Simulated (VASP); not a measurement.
# Sr2NCl (R-3m) in VASP: single point with PBE

Aim: the single point of Sr2NCl with PBE.

Program: VASP 6.6.1. These are calculated values, not measurements. Logs are shortened: lines on timing, memory, paths and dates and some standing lists are left out, and cuts for length are marked.

## Step 1: The structure

The structure is trigonal, space group R-3m (No. 166). The conventional cell has a = 3.935 Å, b = 3.935 Å, c = 21.149 Å, α = 90.00°, β = 90.00°, γ = 120.00°. N (site symmetry -3m) is surrounded by 6 Sr at 2.65 Å. Around Cl (site symmetry -3m) lie 6 Sr at 3.14 Å. Sr (site symmetry 3m) is surrounded by 3 N at 2.65 Å.

## Step 2: Single point, PBE

Contents of INCAR:

```
  PREC = Accurate
  ENCUT = 520
  EDIFF = 1E-6
  ISMEAR = -1
  SIGMA = 0.1
  LREAL = F
  LASPH = T
  NELM = 100
  ALGO = Fast
  ISIF = 2
  LWAVE = F
  LCHARG = F
  GGA = PE
  NBANDS = 24
```

Contents of KPOINTS:

```
regular mesh
0
Gamma
  8 8 8
```

Contents of POSCAR:

```
Sr2NCl
1.0
    1.9676790000      3.4081130000      0.0000000000
   -1.9676790000      3.4081130000      0.0000000000
    0.0000000000     -2.2720750000      7.0496590000
N Cl Sr
1 1 2
Direct
    0.5000000000      0.5000000000      0.5000000000
    0.0000000000      0.0000000000      0.0000000000
    0.2308000000      0.2308000000      0.6924000000
    0.7692000000      0.7692000000      0.3076000000
```

Potentials or basis: VASP PAW PBE potentials, release 64 (N, Cl, Sr_sv).

On the command line:

```console
$ cat potpaw_PBE.64/N/POTCAR potpaw_PBE.64/Cl/POTCAR potpaw_PBE.64/Sr_sv/POTCAR > POTCAR
$ mpirun -np 1 vasp_std > vasp.out
```

OUTCAR:

```text
PREC = Accurate
   ENCUT = 520
   EDIFF = 1E-6
   ISMEAR = -1
   LREAL = F
   LASPH = T
   NELM = 100
   ISIF = 2
   GGA = PE

 ion  position               nearest neighbor table
   1  0.500  0.500  0.500-   3 2.65   4 2.65   3 2.65   3 2.65   4 2.65   4 2.65
   2  0.000  0.000  0.000-   3 3.14   4 3.14   4 3.14   4 3.14   3 3.14   3 3.14
   3  0.231  0.231  0.692-   1 2.65   1 2.65   1 2.65   2 3.14   2 3.14   2 3.14   4 3.54   4 3.54
                             4 3.54   4 4.90   4 4.90   4 4.90
   4  0.769  0.769  0.308-   1 2.65   1 2.65   1 2.65   2 3.14   2 3.14   2 3.14   3 3.54   3 3.54
                             3 3.54   3 4.90   3 4.90   3 4.90

  LATTYP: Found a trigonal (rhomboedric) cell.
 ALAT       =     7.4067560376
 COS(alpha) =     0.8588495014

  Lattice vectors:

 A1 = (   1.9676790000,   1.1360380000,   7.0496590000)
 A2 = (  -1.9676790000,   1.1360380000,   7.0496590000)
 A3 = (   0.0000000000,  -2.2720750000,   7.0496590000)

Analysis of symmetry for initial positions (statically):
=====================================================================
 Subroutine PRICEL returns:
 Original cell was already a primitive cell.

 Routine SETGRP: Setting up the symmetry group for a
 trigonal (rhombohedral) supercell.

 Subroutine GETGRP returns: Found 12 space group operations
 (whereof 12 operations were pure point group operations)
 out of a pool of 12 trial point group operations.

The static configuration has the point symmetry D_3d.

Analysis of symmetry for dynamics (positions and initial velocities):
=====================================================================
 Subroutine PRICEL returns:
 Original cell was already a primitive cell.

 Routine SETGRP: Setting up the symmetry group for a
 trigonal (rhombohedral) supercell.

 Subroutine GETGRP returns: Found 12 space group operations
 (whereof 12 operations were pure point group operations)
 out of a pool of 12 trial point group operations.

The dynamic configuration has the point symmetry D_3d.

 Subroutine INISYM returns: Found 12 space group operations
 (whereof 12 operations are pure point group operations),
 and found     1 'primitive' translations

----------------------------------------------------------------------------------------

                                     Primitive cell

  volume of cell :      94.5510

  direct lattice vectors                    reciprocal lattice vectors
[... 86 lines left out ...]
   LNONCOLLINEAR =      F non collinear calculations
   LSORBIT =      F    spin-orbit coupling
   LASPH  =      T    aspherical Exc in radial PAW
   ENCUT  =  520.0 eV  38.22 Ry    6.18 a.u.   7.32  7.32 13.77*2*pi/ulx,y,z
   NELM   =    100;   NELMIN=  2; NELMDL= -5     # of ELM steps
   EDIFF  = 0.1E-05   stopping-criterion for ELM
   LREAL  =      F    real-space projection
   EDIFFG = 0.1E-04   stopping-criterion for IOM
   NSW    =      0    number of steps for IOM
   IBRION =     -1    ionic relax: 0-MD 1-quasi-New 2-CG
   NFREE  =      0    steps in history (QN), initial steepest desc. (CG)
   ISIF   =      2    stress and relaxation
   ISYM   =      2    0-nonsym 1-usesym 2-fastsym
   POTIM  = 0.5000    time-step for ionic-motion
   TEBEG  =    0.0;   TEEND  =   0.0 temperature during run
   PSTRESS=    0.0 pullay stress
   NELECT =      32.0000    total number of electrons
   NUPDOWN=      -1.0000    fix difference up-down
   EMIN   =  10.00;   EMAX   =-10.00  energy-range for DOS
   EFERMI =   0.00;   METHOD = LEGACY
   ISMEAR =    -1;   SIGMA  =   0.10  broadening in eV -4-tet -1-fermi 0-gaus
   EFERMI_NEDOS =   21; number of points for ismear=-14 and -15
   IALGO  =     68    algorithm
   IMIX   =      4    mixing-type and parameters
     AMIX     =   0.40;   BMIX     =  1.00
     AMIX_MAG =   1.60;   BMIX_MAG =  1.00
  volume/ion in A,a.u.               =      23.64       159.52
  Fermi-wavevector in a.u.,A,eV,Ry     =   1.140870  2.155931 17.709121  1.301584
  Thomas-Fermi vector in A             =   2.277571
   LORBIT       =      0    0 simple, 1 ext, 2 COOP (PROOUT), +10 PAW based schemes
   GGA     = PE    functional components
   LHFCALC =     F    Hartree Fock is set to
   AEXX    =    0.0000 exact exchange contribution
   IVDW    =     0    specifies the selected vdW correction
   LEPSILON=     F    determine dielectric tensor
   LRPA    =     F    only Hartree local field effects (RPA)
 non-spin polarized calculation
 RMM-DIIS sequential band-by-band and
  energy-cutoff  :      520.00
  volume of cell :       94.55
 maximum number of plane-waves:      2583
 NGX is ok and might be reduce to    30
   NGX = 15   NGY = 15   NGZ = 27

 number of electron      32.0000002 magnetization

 Free energy of the ion-electron system (eV)
  ---------------------------------------------------
  ext. energy  EPLUGINS =         0.00000000
  ---------------------------------------------------
  free energy    TOTEN  =       -19.14476579 eV

  energy without entropy =      -19.14472481  energy(sigma->0) =      -19.14474530

 E-fermi :   3.8579     XC(G=0):  -9.0800

 val. band max:        2.7492377898   @ k =   0.5000   0.5000   0.0000
 cond. band min:       4.6225248645   @ k =   0.5000   0.5000   0.0000
 fundamental gap:      1.8732870747
 Fermi energy:         3.8578829613

 k-point     1 :       0.0000    0.0000    0.0000
  band No.  band energies     occupation
      1     -31.3156      2.00000
      2     -31.2361      2.00000
      3     -14.3188      2.00000
      4     -13.2030      2.00000
      5     -13.2030      2.00000
      6     -13.1965      2.00000
[... 637 lines left out ...]
     23       8.6792      0.00000
     24       9.1334      0.00000

 [... further k-points ...]
[... 5 lines left out ...]
  --------------------------------------------------------------------------------------
  -------------------------------------------------------------------------------------
  Total       -0.3467273     -0.3467259      0.0441769      0.0000000      0.0000000      0.0000000
  in kB       -5.8753299     -5.8753057      0.7485828      0.0000000      0.0000000      0.0000000
  external PRESSURE =      -3.6673509 kB  Pullay stress =       0.0000000 kB

 VOLUME and BASIS-vectors are now :
 -----------------------------------------------------------------------------
  energy-cutoff  :      520.00
  volume of cell :       94.55
      direct lattice vectors                 reciprocal lattice vectors
     1.967679000  3.408113000  0.000000000     0.254106488  0.146708751  0.047283604
    -1.967679000  3.408113000  0.000000000    -0.254106488  0.146708751  0.047283604
     0.000000000 -2.272075000  7.049659000     0.000000000  0.000000000  0.141850833

 POSITION                                       TOTAL-FORCE (eV/Angst)
 -----------------------------------------------------------------------------------
      0.00000      2.27208      3.52483         0.000000     -0.000000      0.000000
      0.00000      0.00000      0.00000         0.000000      0.000000      0.000000
      0.00000      0.00000      4.88118         0.000000     -0.000000     -0.179450
      0.00000      4.54415      2.16848         0.000000      0.000000      0.179450
 -----------------------------------------------------------------------------------
    total drift:                               -0.000000     -0.000000      0.000000

  FREE ENERGIE OF THE ION-ELECTRON SYSTEM (eV)
  ---------------------------------------------------
  free  energy   TOTEN  =       -19.1447657926 eV

  energy  without entropy=      -19.1447248139  energy(sigma->0) =      -19.14474530
```

It took 4.8 min on 1 thread of Intel Xeon Platinum 8488C (Sapphire Rapids), shared host; peak memory 0.3 GiB.

What came out:

- Free energy: -19.1448 eV
- Pressure: -0.4 GPa
- Largest force: 0.179 eV/Å
- Band gap on the k mesh: 1.87 eV, direct

Forces on the atoms (eV/Å):
```
N    0.000  0.000  0.000
Cl   0.000  0.000  0.000
Sr   0.000  0.000 -0.179
Sr   0.000  0.000  0.179
```

Stress tensor (GPa, compression positive):
```
-0.59  0.00  0.00
 0.00 -0.59  0.00
 0.00  0.00  0.07
```

A k mesh can miss the band edges. Expect the measured gap to be larger: semilocal functionals such as PBE lack the derivative discontinuity.
